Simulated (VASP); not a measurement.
# ScPd (Pm-3m) in VASP: notebook

The runs below take ScPd through single point, with r2SCAN.

Everything below comes from runs of VASP 6.6.1. Logs are shortened: lines on timing, memory, paths and dates and some standing lists are left out, and cuts for length are marked.

## Step 1: The cell of the first run

The structure is cubic, space group Pm-3m (No. 221). The conventional cell has a = 3.298 Å, b = 3.298 Å, c = 3.298 Å, α = 90.00°, β = 90.00°, γ = 90.00°. Sc (site symmetry m-3m) has 8 Pd at 2.86 Å and 6 Sc at 3.30 Å within 3.8 Å. Pd (site symmetry m-3m) has 8 Sc at 2.86 Å and 6 Pd at 3.30 Å within 3.8 Å.

## Step 2: Single point, r2SCAN

Contents of POSCAR:

```
ScPd
1.0
    3.2980030823      0.0000000000      0.0000000000
    0.0000000000      3.2980030823      0.0000000000
    0.0000000000      0.0000000000      3.2980030823
Sc Pd
1 1
Direct
    0.5000000000      0.5000000000      0.5000000000
    0.0000000000      0.0000000000      0.0000000000
```

Contents of INCAR.step1:

```
PREC = Accurate
ENCUT = 520
ISMEAR = -1
SIGMA = 0.1
LREAL = F
LASPH = T
NELM = 100
NBANDS = 18
GGA = PE
ALGO = Normal
EDIFF = 1E-4
LWAVE = T
LCHARG = F
```

Contents of INCAR.step2:

```
PREC = Accurate
ENCUT = 520
EDIFF = 1E-6
ISMEAR = -1
SIGMA = 0.1
LREAL = F
LASPH = T
NELM = 100
ALGO = Normal
ISIF = 2
LWAVE = F
LCHARG = F
METAGGA = R2SCAN
LMIXTAU = T
NBANDS = 18
ISTART = 1
```

Contents of KPOINTS:

```
regular mesh
0
Gamma
  10 10 10
```

Potentials or basis: VASP PAW PBE potentials, release 64 (Sc_sv, Pd).

Command:

```bash
$ cat potpaw_PBE.64/Sc_sv/POTCAR potpaw_PBE.64/Pd/POTCAR > POTCAR
$ cp INCAR.step1 INCAR
$ mpirun -np 1 vasp_std > vasp.out
$ cp INCAR.step2 INCAR
$ mpirun -np 1 vasp_std > vasp.out
```

OUTCAR:

```text
PREC = Accurate
   ENCUT = 520
   EDIFF = 1E-6
   ISMEAR = -1
   LREAL = F
   LASPH = T
   NELM = 100
   ISIF = 2
   METAGGA = R2SCAN
   ISTART = 1

 ion  position               nearest neighbor table
   1  0.500  0.500  0.500-   2 2.86   2 2.86   2 2.86   2 2.86   2 2.86   2 2.86   2 2.86   2 2.86

   2  0.000  0.000  0.000-   1 2.86   1 2.86   1 2.86   1 2.86   1 2.86   1 2.86   1 2.86   1 2.86

  LATTYP: Found a simple cubic cell.
 ALAT       =     3.2980030823

  Lattice vectors:

 A1 = (   3.2980030823,   0.0000000000,   0.0000000000)
 A2 = (   0.0000000000,   3.2980030823,   0.0000000000)
 A3 = (   0.0000000000,   0.0000000000,   3.2980030823)

Analysis of symmetry for initial positions (statically):
=====================================================================
 Subroutine PRICEL returns:
 Original cell was already a primitive cell.

 Routine SETGRP: Setting up the symmetry group for a
 simple cubic supercell.

 Subroutine GETGRP returns: Found 48 space group operations
 (whereof 48 operations were pure point group operations)
 out of a pool of 48 trial point group operations.

The static configuration has the point symmetry O_h .

Analysis of symmetry for dynamics (positions and initial velocities):
=====================================================================
 Subroutine PRICEL returns:
 Original cell was already a primitive cell.

 Routine SETGRP: Setting up the symmetry group for a
 simple cubic supercell.

 Subroutine GETGRP returns: Found 48 space group operations
 (whereof 48 operations were pure point group operations)
 out of a pool of 48 trial point group operations.

The dynamic configuration has the point symmetry O_h .

 Subroutine INISYM returns: Found 48 space group operations
 (whereof 48 operations are pure point group operations),
 and found     1 'primitive' translations

----------------------------------------------------------------------------------------

                                     Primitive cell

  volume of cell :      35.8718

  direct lattice vectors                    reciprocal lattice vectors
     3.298003082  0.000000000  0.000000000     0.303213786  0.000000000  0.000000000
     0.000000000  3.298003082  0.000000000     0.000000000  0.303213786  0.000000000
     0.000000000  0.000000000  3.298003082     0.000000000  0.000000000  0.303213786

  length of vectors
     3.298003082  3.298003082  3.298003082     0.303213786  0.303213786  0.303213786
[... 79 lines left out ...]
   ENCUT  =  520.0 eV  38.22 Ry    6.18 a.u.   6.13  6.13  6.13*2*pi/ulx,y,z
   NELM   =    100;   NELMIN=  2; NELMDL=  0     # of ELM steps
   EDIFF  = 0.1E-05   stopping-criterion for ELM
   LREAL  =      F    real-space projection
   EDIFFG = 0.1E-04   stopping-criterion for IOM
   NSW    =      0    number of steps for IOM
   IBRION =     -1    ionic relax: 0-MD 1-quasi-New 2-CG
   NFREE  =      0    steps in history (QN), initial steepest desc. (CG)
   ISIF   =      2    stress and relaxation
   ISYM   =      2    0-nonsym 1-usesym 2-fastsym
   POTIM  = 0.5000    time-step for ionic-motion
   TEBEG  =    0.0;   TEEND  =   0.0 temperature during run
   PSTRESS=    0.0 pullay stress
   NELECT =      21.0000    total number of electrons
   NUPDOWN=      -1.0000    fix difference up-down
   EMIN   =  10.00;   EMAX   =-10.00  energy-range for DOS
   EFERMI =   0.00;   METHOD = LEGACY
   ISMEAR =    -1;   SIGMA  =   0.10  broadening in eV -4-tet -1-fermi 0-gaus
   EFERMI_NEDOS =   21; number of points for ismear=-14 and -15
   IALGO  =     38    algorithm
   IMIX   =      4    mixing-type and parameters
     AMIX     =   0.40;   BMIX     =  1.00
     AMIX_MAG =   1.60;   BMIX_MAG =  1.00
  volume/ion in A,a.u.               =      17.94       121.04
  Fermi-wavevector in a.u.,A,eV,Ry     =   1.369505  2.587989 25.518315  1.875543
  Thomas-Fermi vector in A             =   2.495374
   LORBIT       =      0    0 simple, 1 ext, 2 COOP (PROOUT), +10 PAW based schemes
   METAGGA = R2SCAN    functional components
   LHFCALC =     F    Hartree Fock is set to
   AEXX    =    0.0000 exact exchange contribution
   IVDW    =     0    specifies the selected vdW correction
   LEPSILON=     F    determine dielectric tensor
   LRPA    =     F    only Hartree local field effects (RPA)
 non-spin polarized calculation
  energy-cutoff  :      520.00
  volume of cell :       35.87
 maximum number of plane-waves:       992
 NGX is ok and might be reduce to    28
   NGX = 13   NGY = 13   NGZ = 13

 number of electron      21.0000002 magnetization

 Free energy of the ion-electron system (eV)
  ---------------------------------------------------
  ext. energy  EPLUGINS =         0.00000000
  ---------------------------------------------------
  free energy    TOTEN  =       -36.17582695 eV

  energy without entropy =      -36.12245834  energy(sigma->0) =      -36.14914265

 E-fermi :   7.3449     XC(G=0): -12.5444

 val. band max:        7.2582487670   @ k =   0.5000   0.4000   0.3000
 cond. band min:       7.3604172906   @ k =   0.4000   0.2000   0.2000
 fundamental gap:      0.1021685235
 Fermi energy:         7.3448930867

 k-point     1 :       0.0000    0.0000    0.0000
  band No.  band energies     occupation
      1     -44.7553      2.00000
      2     -22.3108      2.00000
      3     -22.3108      2.00000
      4     -22.3108      2.00000
      5       0.2212      2.00000
      6       2.4380      2.00000
[... 481 lines left out ...]
      5       1.8893      2.00000
      6       2.9888      2.00000
[... 10 lines left out ...]
     17      17.4558      0.00000
     18      17.6777      0.00000

 [... further k-points ...]

------------------------ aborting loop because EDIFF is reached ----------------------------------------

  FORCE on cell =-STRESS in cart. coord.  units (eV):
  Direction    XX          YY          ZZ          XY          YZ          ZX
  --------------------------------------------------------------------------------------
  -------------------------------------------------------------------------------------
  Total        0.0739559      0.0739559      0.0739559      0.0000000      0.0000000      0.0000000
  in kB        3.3031638      3.3031638      3.3031638      0.0000000      0.0000000      0.0000000
  external PRESSURE =       3.3031638 kB  Pullay stress =       0.0000000 kB

 VOLUME and BASIS-vectors are now :
 -----------------------------------------------------------------------------
  energy-cutoff  :      520.00
  volume of cell :       35.87
      direct lattice vectors                 reciprocal lattice vectors
     3.298003082  0.000000000  0.000000000     0.303213786  0.000000000  0.000000000
     0.000000000  3.298003082  0.000000000     0.000000000  0.303213786  0.000000000
     0.000000000  0.000000000  3.298003082     0.000000000  0.000000000  0.303213786

 POSITION                                       TOTAL-FORCE (eV/Angst)
 -----------------------------------------------------------------------------------
      1.64900      1.64900      1.64900         0.000000      0.000000      0.000000
      0.00000      0.00000      0.00000         0.000000      0.000000      0.000000
 -----------------------------------------------------------------------------------
    total drift:                                0.000000      0.000000      0.000000

  FREE ENERGIE OF THE ION-ELECTRON SYSTEM (eV)
  ---------------------------------------------------
  free  energy   TOTEN  =       -36.1758269531 eV

  energy  without entropy=      -36.1224583414  energy(sigma->0) =      -36.14914265
```

It took 64 s on 1 thread of Intel Xeon 6975P-C (Granite Rapids), shared host; peak memory 0.19 GiB.

What came out:

| Property | Result |
| --- | --- |
| Free energy | -36.1758 eV |
| Pressure | 0.3 GPa |
| Band gap on the k mesh | zero (an odd number of electrons rules out a gap without spin polarisation) |

Levels at points of the mesh, in eV from the Fermi level:
```tsv
k point	band 7	band 8	band 9	band 10	band 11	band 12	band 13	band 14
(0.00, 0.00, 0.00)	-4.91	-3.03	-3.03	-3.03	1.31	1.31	3.36	3.36
(0.50, 0.00, 0.00)	-3.35	-3.35	-3.14	-2.76	-0.83	0.18	1.42	1.42
(0.50, 0.50, 0.00)	-3.83	-3.83	-2.11	-0.59	0.51	0.51	1.79	3.18
(0.50, 0.50, 0.50)	-4.22	-2.07	-2.07	-1.19	-1.19	-1.19	3.83	3.83
```

Caveat: the PAW data sets were made with another functional, which shifts forces and pressure a little.

## Step 3: Single point, r2SCAN

Contents of POSCAR:

```
ScPd
1.0
    3.2980030800      0.0000000000      0.0000000000
    0.0000000000      3.2980030800      0.0000000000
    0.0000000000      0.0000000000      3.2980030800
Sc Pd
1 1
Direct
    0.5000000000      0.5000000000      0.5000000000
    0.0000000000      0.0000000000      0.0000000000
```

Contents of INCAR.step1:

```
  PREC = Accurate
  ENCUT = 520
  ISMEAR = -1
  SIGMA = 0.1
  LREAL = F
  LASPH = T
  NELM = 100
  NBANDS = 18
  GGA = PE
  ALGO = Normal
  EDIFF = 1E-4
  LWAVE = T
  LCHARG = F
```

Contents of INCAR.step2:

```
  PREC = Accurate
  ENCUT = 520
  EDIFF = 1E-6
  ISMEAR = -1
  SIGMA = 0.1
  LREAL = F
  LASPH = T
  NELM = 100
  ALGO = Normal
  ISIF = 2
  LWAVE = F
  LCHARG = F
  METAGGA = R2SCAN
  LMIXTAU = T
  NBANDS = 18
  ISTART = 1
```

KPOINTS is that of step 2.

Potentials or basis: VASP PAW PBE potentials, release 64 (Sc_sv, Pd).

Command:

```bash
$ cat potpaw_PBE.64/Sc_sv/POTCAR potpaw_PBE.64/Pd/POTCAR > POTCAR
$ cp INCAR.step1 INCAR
$ mpirun -np 1 vasp_std > vasp.out
$ cp INCAR.step2 INCAR
$ mpirun -np 1 vasp_std > vasp.out
```

OUTCAR:

```text
PREC = Accurate
   ENCUT = 520
   EDIFF = 1E-6
   ISMEAR = -1
   LREAL = F
   LASPH = T
   NELM = 100
   ISIF = 2
   METAGGA = R2SCAN
   ISTART = 1

 ion  position               nearest neighbor table
   1  0.500  0.500  0.500-   2 2.86   2 2.86   2 2.86   2 2.86   2 2.86   2 2.86   2 2.86   2 2.86

   2  0.000  0.000  0.000-   1 2.86   1 2.86   1 2.86   1 2.86   1 2.86   1 2.86   1 2.86   1 2.86

  LATTYP: Found a simple cubic cell.
 ALAT       =     3.2980030800

  Lattice vectors:

 A1 = (   3.2980030800,   0.0000000000,   0.0000000000)
 A2 = (   0.0000000000,   3.2980030800,   0.0000000000)
 A3 = (   0.0000000000,   0.0000000000,   3.2980030800)

Analysis of symmetry for initial positions (statically):
=====================================================================
 Subroutine PRICEL returns:
 Original cell was already a primitive cell.

 Routine SETGRP: Setting up the symmetry group for a
 simple cubic supercell.

 Subroutine GETGRP returns: Found 48 space group operations
 (whereof 48 operations were pure point group operations)
 out of a pool of 48 trial point group operations.

The static configuration has the point symmetry O_h .
[... 158 lines left out ...]

  energy without entropy =      -36.12245834  energy(sigma->0) =      -36.14914265

 E-fermi :   7.3449     XC(G=0): -12.5444

 val. band max:        7.2582487896   @ k =   0.5000   0.4000   0.3000
 cond. band min:       7.3604173150   @ k =   0.4000   0.2000   0.2000
 fundamental gap:      0.1021685254
 Fermi energy:         7.3448931107

 k-point     1 :       0.0000    0.0000    0.0000
  band No.  band energies     occupation
      1     -44.7553      2.00000
      2     -22.3108      2.00000
      3     -22.3108      2.00000
      4     -22.3108      2.00000
      5       0.2212      2.00000
      6       2.4380      2.00000
[... 481 lines left out ...]
      5       1.8893      2.00000
      6       2.9888      2.00000
[... 10 lines left out ...]
     17      17.4558      0.00000
     18      17.6777      0.00000

 [... further k-points ...]

------------------------ aborting loop because EDIFF is reached ----------------------------------------

  FORCE on cell =-STRESS in cart. coord.  units (eV):
  Direction    XX          YY          ZZ          XY          YZ          ZX
  --------------------------------------------------------------------------------------
  -------------------------------------------------------------------------------------
  Total        0.0739559      0.0739559      0.0739559      0.0000000      0.0000000     -0.0000000
  in kB        3.3031660      3.3031660      3.3031660      0.0000000      0.0000000     -0.0000000
  external PRESSURE =       3.3031660 kB  Pullay stress =       0.0000000 kB

 VOLUME and BASIS-vectors are now :
 -----------------------------------------------------------------------------
  energy-cutoff  :      520.00
  volume of cell :       35.87
      direct lattice vectors                 reciprocal lattice vectors
     3.298003080  0.000000000  0.000000000     0.303213786  0.000000000  0.000000000
     0.000000000  3.298003080  0.000000000     0.000000000  0.303213786  0.000000000
     0.000000000  0.000000000  3.298003080     0.000000000  0.000000000  0.303213786

 POSITION                                       TOTAL-FORCE (eV/Angst)
 -----------------------------------------------------------------------------------
      1.64900      1.64900      1.64900         0.000000      0.000000      0.000000
      0.00000      0.00000      0.00000         0.000000      0.000000      0.000000
 -----------------------------------------------------------------------------------
    total drift:                                0.000000      0.000000      0.000000

  FREE ENERGIE OF THE ION-ELECTRON SYSTEM (eV)
  ---------------------------------------------------
  free  energy   TOTEN  =       -36.1758269521 eV

  energy  without entropy=      -36.1224583403  energy(sigma->0) =      -36.14914265
```

OUTCAR.step1:

```text
PREC = Accurate
   ENCUT = 520
   ISMEAR = -1
   LREAL = F
   LASPH = T
   NELM = 100
[... 724 lines left out ...]
 -----------------------------------------------------------------------------------
      1.64900      1.64900      1.64900         0.000000      0.000000      0.000000
      0.00000      0.00000      0.00000         0.000000      0.000000      0.000000
 -----------------------------------------------------------------------------------
    total drift:                                0.000000      0.000000      0.000000

  FREE ENERGIE OF THE ION-ELECTRON SYSTEM (eV)
  ---------------------------------------------------
  free  energy   TOTEN  =       -13.2523694495 eV

  energy  without entropy=      -13.1943606648  energy(sigma->0) =      -13.22336506
```

It took 65 s on 1 thread of Intel Xeon 6975P-C (Granite Rapids), shared host; peak memory 0.19 GiB.

Results:

| Item | Value |
| --- | --- |
| Free energy | -36.1758 eV |
| Pressure | 0.3 GPa |
| Band gap on the k mesh | zero (an odd number of electrons rules out a gap without spin polarisation) |

Levels at points of the mesh, in eV from the Fermi level:
| k point | band 8 | band 9 | band 10 | band 11 | band 12 | band 13 |
| --- | --- | --- | --- | --- | --- | --- |
| (0.00, 0.00, 0.00) | -3.03 | -3.03 | -3.03 | 1.31 | 1.31 | 3.36 |
| (0.50, 0.00, 0.00) | -3.35 | -3.14 | -2.76 | -0.83 | 0.18 | 1.42 |
| (0.50, 0.50, 0.00) | -3.83 | -2.11 | -0.59 | 0.51 | 0.51 | 1.79 |
| (0.50, 0.50, 0.50) | -2.07 | -2.07 | -1.19 | -1.19 | -1.19 | 3.83 |

Caveat: the PAW data sets were made with another functional, which shifts forces and pressure a little.
